# ZrSi₂: a crystal that three functionals pack too tightly

Crystalline zirconium disilicide comes out too dense in every calculation shown here, even with PBEsol, a functional built to give good volumes for solids. PBE on its own tends to make crystals too large, yet with a dispersion correction added it too lands on the dense side, beyond PBEsol.

For the density of a metallic silicide, an experienced practitioner would still go straight to PBEsol. The density follows from the relaxed cell alone, so the functional must above all get the equilibrium volume right. LDA lacks gradient corrections and usually binds too strongly, while plain PBE usually errs the other way. A meta-GGA such as r2SCAN costs more, with no assured gain in a metal, and a hybrid is far dearer and poorly suited to metallic screening. The PBEsol cell took about an hour of CPU time on two ranks, both relaxation stages together. LDA serves here only to show how much the choice matters.

The measured value appears in "Structural properties of amorphous metal carbides; theory and experiment" (2012, arXiv:1203.5876). That work studies amorphous Zr-Si-C films and cites the crystal's density from earlier experiments, as a yardstick for its own computed densities.

| quantity, as the paper describes it | measured | unit | conditions | method | source |
| --- | --- | --- | --- | --- | --- |
| density: density of crystalline ZrSi2 | 4.883 | g/cm³ | – | – | earlier work, as cited there |

The value looks sound, though the support is not independent. The handbook density, as recalled, is 4.88 g/cm³, and the deposited Cmcm cell from which the calculations start reproduces the cited figure almost to its last digit. So close a match suggests a density worked out from a diffraction cell, perhaps this very one, rather than weighed on a sample. Pores or a wrong phase are then unlikely to explain a miss, but the figure is only as good as that cell. The paper states neither a temperature nor an error for the density; the comparison assumes room temperature.

The calculations were made with VASP. In the PBEsol input, `GGA = PS` selects the functional, `ISIF = 3` lets cell and atoms relax together, and `ISMEAR = 1` with `SIGMA = 0.1` smears the occupations, as a metal needs. The density is the mass of two ZrSi₂ units divided by the last `volume of cell`.

Input file:

```
=== INCAR ===
ALGO = Normal ; EDIFF = 1E-7
EDIFFG = -0.005 ; ENCUT = 600
GGA = PS ; IBRION = 2
ISIF = 3 ; ISMEAR = 1
KPAR = 2 ; LASPH = True
LCHARG = False ; LREAL = False
LWAVE = False ; NELM = 80
NSW = 90 ; PREC = Accurate
SIGMA = 0.1
=== KPOINTS ===
k-points
0
Gamma
  10 10 10
=== POSCAR ===
ZrSi2
1.0
    1.8377347346     -7.2856840554     -0.0000000000
    1.8377347346      7.2856840554      0.0000000000
    0.0000000000      0.0000000000      3.6578681662
  Zr              Si
     2     4
Direct
     0.8952928212786950    0.1047071787213050    0.2500000000000000
     0.1047071787213050    0.8952928212786950    0.7500000000000000
     0.5539033154748413    0.4460966845251587    0.2500000000000000
     0.4460966845251587    0.5539033154748413    0.7500000000000000
     0.2501973521067221    0.7498026478932778    0.2500000000000000
     0.7498026478932778    0.2501973521067221    0.7500000000000000
=== PAW datasets ===
Zr_sv Si (PBE set)
[the cell comes from an earlier relaxation]
```

Command:

```
mpirun -np 2 vasp_std > vasp.out
```

Output ([...] marks what is left out):

```
--- OSZICAR ---
   1 F= -.45709306E+02 E0= -.45709161E+02  d E =-.457093E+02
   2 F= -.45709308E+02 E0= -.45709162E+02  d E =-.195951E-05
   3 F= -.45709313E+02 E0= -.45709167E+02  d E =-.653909E-05
--- OUTCAR ---
 The point group associated with its full space group is D_2h.
 Subroutine INISYM returns: Found  8 space group operations
 Found    186 irreducible k-points:
[...]
  in kB       -0.0715451     -0.0765089      0.0142147      0.0000000     -0.0000000      0.0000000
  external PRESSURE =      -0.0446131 kB  Pullay stress =       0.0000000 kB
[...]
 VOLUME and BASIS-vectors are now :
  energy-cutoff  :      600.00
  volume of cell :       97.99
      direct lattice vectors                 reciprocal lattice vectors
     1.837920834 -7.286140734  0.000000000     0.272046538 -0.068623434  0.000000000
     1.837920834  7.286140734 -0.000000000     0.272046538  0.068623434  0.000000000
     0.000000000  0.000000000  3.658549235     0.000000000  0.000000000  0.273332388
[...]
 POSITION                                       TOTAL-FORCE (eV/Angst)
      1.83792     -5.76023      0.91464         0.000000      0.002107     -0.000000
      1.83792      5.76023      2.74391         0.000000     -0.002107      0.000000
      1.83792     -0.78549      0.91464         0.000000      0.000965     -0.000000
      1.83792      0.78549      2.74391         0.000000     -0.000965      0.000000
      1.83792      3.64006      0.91464         0.000000     -0.003795      0.000000
      1.83792     -3.64006      2.74391         0.000000      0.003795     -0.000000
[...]
  FREE ENERGIE OF THE ION-ELECTRON SYSTEM (eV)
  free  energy   TOTEN  =       -45.7093125684 eV
  energy  without entropy=      -45.7088763837  energy(sigma->0) =      -45.70916717
[...]
 reached required accuracy - stopping structural energy minimisation
[...]
```

The run used 10 min of wall time (21 min of CPU time) on 2 MPI ranks of Intel Xeon Platinum 8488C (Sapphire Rapids), shared host; peak memory 0.64 GiB.

The line `reached required accuracy` confirms convergence. The pressure left is about −0.004 GPa. Against the bulk modulus of 114.8 GPa that the paper cites for ZrSi₂, this is far too little to shift the density visibly.

The LDA input has no `GGA` line, because the functional follows from the LDA datasets.

Input:

```
=== INCAR ===
ALGO = Normal
EDIFF = 1E-7
EDIFFG = -0.005
ENCUT = 600
IBRION = 2
ISIF = 3
ISMEAR = 1
KPAR = 2
LASPH = T
LCHARG = F
LREAL = F
LWAVE = F
NELM = 80
NSW = 90
PREC = Accurate
SIGMA = 0.1
=== KPOINTS ===
k-points
0
Gamma
  10 10 10
=== POSCAR ===
ZrSi2
1.0
    1.8258504597     -7.2483312514      0.0000000000
    1.8258504597      7.2483312514     -0.0000000000
    0.0000000000     -0.0000000000      3.6372703521
  Zr              Si
     2     4
Direct
     0.8952149005569559    0.1047850994430442    0.2500000000000000
     0.1047850994430442    0.8952149005569559    0.7500000000000000
     0.5536187411184875    0.4463812588815124    0.2500000000000000
     0.4463812588815124    0.5536187411184875    0.7500000000000000
     0.2501527610159847    0.7498472389840154    0.2500000000000000
     0.7498472389840154    0.2501527610159847    0.7500000000000000
=== PAW datasets ===
Zr_sv Si (LDA set)
[the cell comes from an earlier relaxation]
```

Launched with:

```
mpirun -np 2 vasp_std > vasp.out
```

What it prints ([...] marks what is left out):

```
--- OSZICAR ---
   1 F= -.46990835E+02 E0= -.46990717E+02  d E =-.469908E+02
   2 F= -.46990850E+02 E0= -.46990731E+02  d E =-.145804E-04
--- OUTCAR ---
 The point group associated with its full space group is D_2h.
 Subroutine INISYM returns: Found  8 space group operations
 Found    186 irreducible k-points:
[...]
  in kB        0.1027955     -0.1467456     -0.0317702      0.0000000      0.0000000      0.0000000
  external PRESSURE =      -0.0252401 kB  Pullay stress =       0.0000000 kB
[...]
 VOLUME and BASIS-vectors are now :
  energy-cutoff  :      600.00
  volume of cell :       96.28
      direct lattice vectors                 reciprocal lattice vectors
     1.825603468 -7.250402828  0.000000000     0.273882039 -0.068961686  0.000000000
     1.825603468  7.250402828  0.000000000     0.273882039  0.068961686  0.000000000
     0.000000000  0.000000000  3.636906136     0.000000000  0.000000000  0.274958980
[...]
 POSITION                                       TOTAL-FORCE (eV/Angst)
      1.82560     -5.73113      0.90923         0.000000      0.002335     -0.000000
      1.82560      5.73113      2.72768         0.000000     -0.002335     -0.000000
      1.82560     -0.77797      0.90923         0.000000     -0.001562      0.000000
      1.82560      0.77797      2.72768         0.000000      0.001562      0.000000
      1.82560      3.62264      0.90923         0.000000     -0.004042      0.000000
      1.82560     -3.62264      2.72768         0.000000      0.004042      0.000000
[...]
  FREE ENERGIE OF THE ION-ELECTRON SYSTEM (eV)
  free  energy   TOTEN  =       -46.9908495778 eV
  energy  without entropy=      -46.9904940249  energy(sigma->0) =      -46.99073106
[...]
 reached required accuracy - stopping structural energy minimisation
[...]
```

Time: 4.1 min of wall time (8.3 min of CPU time) on 2 MPI ranks of Intel Xeon 6975P-C (Granite Rapids), shared host; peak memory 0.59 GiB.

This run restarts from the end of an earlier one, which began at the deposited cell:

The input:

```
=== INCAR ===
ALGO = Normal
EDIFF = 1E-6
EDIFFG = -0.01
ENCUT = 600
IBRION = 2
ISIF = 3
ISMEAR = 1
KPAR = 2
LASPH = T
LCHARG = F
LREAL = F
LWAVE = F
NELM = 80
NSW = 90
PREC = Accurate
SIGMA = 0.1
=== KPOINTS ===
k-points
0
Gamma
  10 10 10
=== POSCAR ===
ZrSi2
1.0
    1.8530000000     -7.3675000000      0.0000000000
    1.8530000000      7.3675000000      0.0000000000
    0.0000000000      0.0000000000      3.6720000000
Zr Si
2 4
Direct
    0.8946000000      0.1054000000      0.2500000000
    0.1054000000      0.8946000000      0.7500000000
    0.5522000000      0.4478000000      0.2500000000
    0.4478000000      0.5522000000      0.7500000000
    0.2496000000      0.7504000000      0.2500000000
    0.7504000000      0.2496000000      0.7500000000
=== PAW datasets ===
Zr_sv Si (LDA set)
```

Command:

```
mpirun -np 2 vasp_std > vasp.out
```

What it prints ([...] marks what is left out):

```
--- OSZICAR ---
   1 F= -.46922007E+02 E0= -.46921879E+02  d E =-.469220E+02
   2 F= -.46916199E+02 E0= -.46916137E+02  d E =0.580801E-02
   3 F= -.46986235E+02 E0= -.46986067E+02  d E =-.642279E-01
[...]
   8 F= -.46991395E+02 E0= -.46991279E+02  d E =-.103997E-02
   9 F= -.46991446E+02 E0= -.46991326E+02  d E =-.508810E-04
  10 F= -.46991549E+02 E0= -.46991431E+02  d E =-.154308E-03
--- OUTCAR ---
 The point group associated with its full space group is D_2h.
 Subroutine INISYM returns: Found  8 space group operations
 Found    186 irreducible k-points:
[...]
  in kB       -0.1699634      0.7224018     -0.0803270      0.0000000     -0.0000000      0.0000000
  external PRESSURE =       0.1573705 kB  Pullay stress =       0.0000000 kB
[...]
 VOLUME and BASIS-vectors are now :
  energy-cutoff  :      600.00
  volume of cell :       96.27
      direct lattice vectors                 reciprocal lattice vectors
     1.825850460 -7.248331251  0.000000000     0.273844990 -0.068981395 -0.000000000
     1.825850460  7.248331251 -0.000000000     0.273844990  0.068981395  0.000000000
     0.000000000 -0.000000000  3.637270352     0.000000000  0.000000000  0.274931447
[...]
 POSITION                                       TOTAL-FORCE (eV/Angst)
      1.82585     -5.72930      0.90932         0.000000     -0.003970      0.000000
      1.82585      5.72930      2.72795         0.000000      0.003970     -0.000000
      1.82585     -0.77729      0.90932         0.000000     -0.009472      0.000000
      1.82585      0.77729      2.72795         0.000000      0.009472     -0.000000
      1.82585      3.62195      0.90932         0.000000     -0.007077      0.000000
      1.82585     -3.62195      2.72795         0.000000      0.007077     -0.000000
[...]
  FREE ENERGIE OF THE ION-ELECTRON SYSTEM (eV)
  free  energy   TOTEN  =       -46.9915489483 eV
  energy  without entropy=      -46.9911950339  energy(sigma->0) =      -46.99143098
[...]
 reached required accuracy - stopping structural energy minimisation
[...]
```

Time: 19 min of wall time (38 min of CPU time) on 2 MPI ranks of Intel Xeon 6975P-C (Granite Rapids), shared host; peak memory 0.61 GiB.

The restart has a purpose. VASP keeps the plane waves chosen for the starting cell while the cell changes, so a large contraction leaves a basis that no longer matches the stated cutoff. Starting again builds a fresh one. Here the volume moves only from 96.27 to 96.28 Å³, so for LDA this source of error is negligible. The PBEsol cell was restarted in the same way.

| quantity | level | computed | measured | computed − measured |
| --- | --- | --- | --- | --- |
| density (g/cm³) | PBEsol | 4.996 | 4.883 | +0.113 (+2.3 %) |
|  | LDA | 5.084 |  | +0.201 (+4.1 %) |

PBEsol misses by a little over half as much as LDA. The calculations describe static nuclei, without zero-point motion, thermal expansion or spin-orbit coupling. The first two typically lengthen a lattice by roughly 0.1 to 0.5 % at room temperature, which lowers the density by about 0.3 to 1.5 %. That has the right sign, but it leaves PBEsol roughly 1 to 2 % too dense and LDA roughly 3 to 4 %. Spin-orbit coupling should matter little for the volume of a 4d silicide.

Numerical settings could add to the remainder. The k-point mesh and smearing were not tested on this metal, and some tenths of a per cent may come from them; this is a judgement on the runs, not a warning printed by VASP. The smearing itself looks harmless: in the PBEsol output, the free energy and its zero-smearing estimate differ by only about 0.1 meV per cell. That says nothing about the mesh. The PBEsol run also uses frozen cores made with PBE.

What is left for LDA fits its familiar overbinding. For PBEsol, a shortfall of some tenths of a per cent per cell edge is plausible, since it often makes early 4d metals slightly too compact. This is an argument from general experience, not something these runs isolate.

One further level completes the comparison:

| quantity | level | computed | measured | computed − measured |
| --- | --- | --- | --- | --- |
| density (g/cm³) | PBE+D3(BJ) | 5.044 | 4.883 | +0.161 (+3.3 %) |

No level shown came nearer than PBEsol. The thermal shift should lower all three densities by much the same amount, and no value within the allowance above changes their order. PBEsol leads LDA by nearly 2 % and PBE+D3(BJ) by about 1 %, so the choice paid against these two, as far as a cited density without a stated error can show. Whether plain PBE would have come nearer still is not known. The LDA and PBEsol relaxations ran on different processors, so their times do not settle which is cheaper.

The likely reason for the dense PBE+D3(BJ) cell is the added pairwise attraction, which takes little account of screening by metallic electrons. A plain PBE relaxation would test this directly, but it did not finish in time; nor did those with AM05 and RPBE. The paper's own PBE densities are for the amorphous alloys, so they cannot fill the gap.

The structure shows where the excess density sits. The deposited cell is itself good only to some tenths of a per cent, so the following changes are rough. Relative to it, PBEsol shortens a by 0.8 %, b by 1.1 % and c by 0.4 %; LDA gives 1.5, 1.6 and 1.0 %, and PBE+D3(BJ) 1.1, 1.4 and 0.7 %. The contraction is always smallest along c, the direction of the zigzag silicon chains. The bonds in those chains, 2.40 Å in the deposited structure, come out at 2.411 Å with PBEsol, 2.393 Å with LDA and 2.403 Å with PBE+D3(BJ), so they barely shrink in LDA and lengthen slightly at the other two levels.

The Zr–Si contacts do shrink. The paper cites 2.724 Å as the Zr–Si distance in crystalline ZrSi₂. It names a different source than for the density, but the shortest contact in the deposited cell has this same length, so the figure may be no independent yardstick. For that contact PBEsol gives 2.697 Å, PBE+D3(BJ) 2.688 Å and LDA 2.681 Å. The largest relative losses, at all three levels, are in the Zr–Zr contacts near 3.6 Å and in the gap of about 3.4 Å between the silicon chains and the square silicon nets. The deposited atomic positions limit how finely this can be read, but the pattern makes physical sense: the covalent chains fix their own bond length, while the softer contacts around them take up most of the excess compression.

Results with r2SCAN are not shown here.
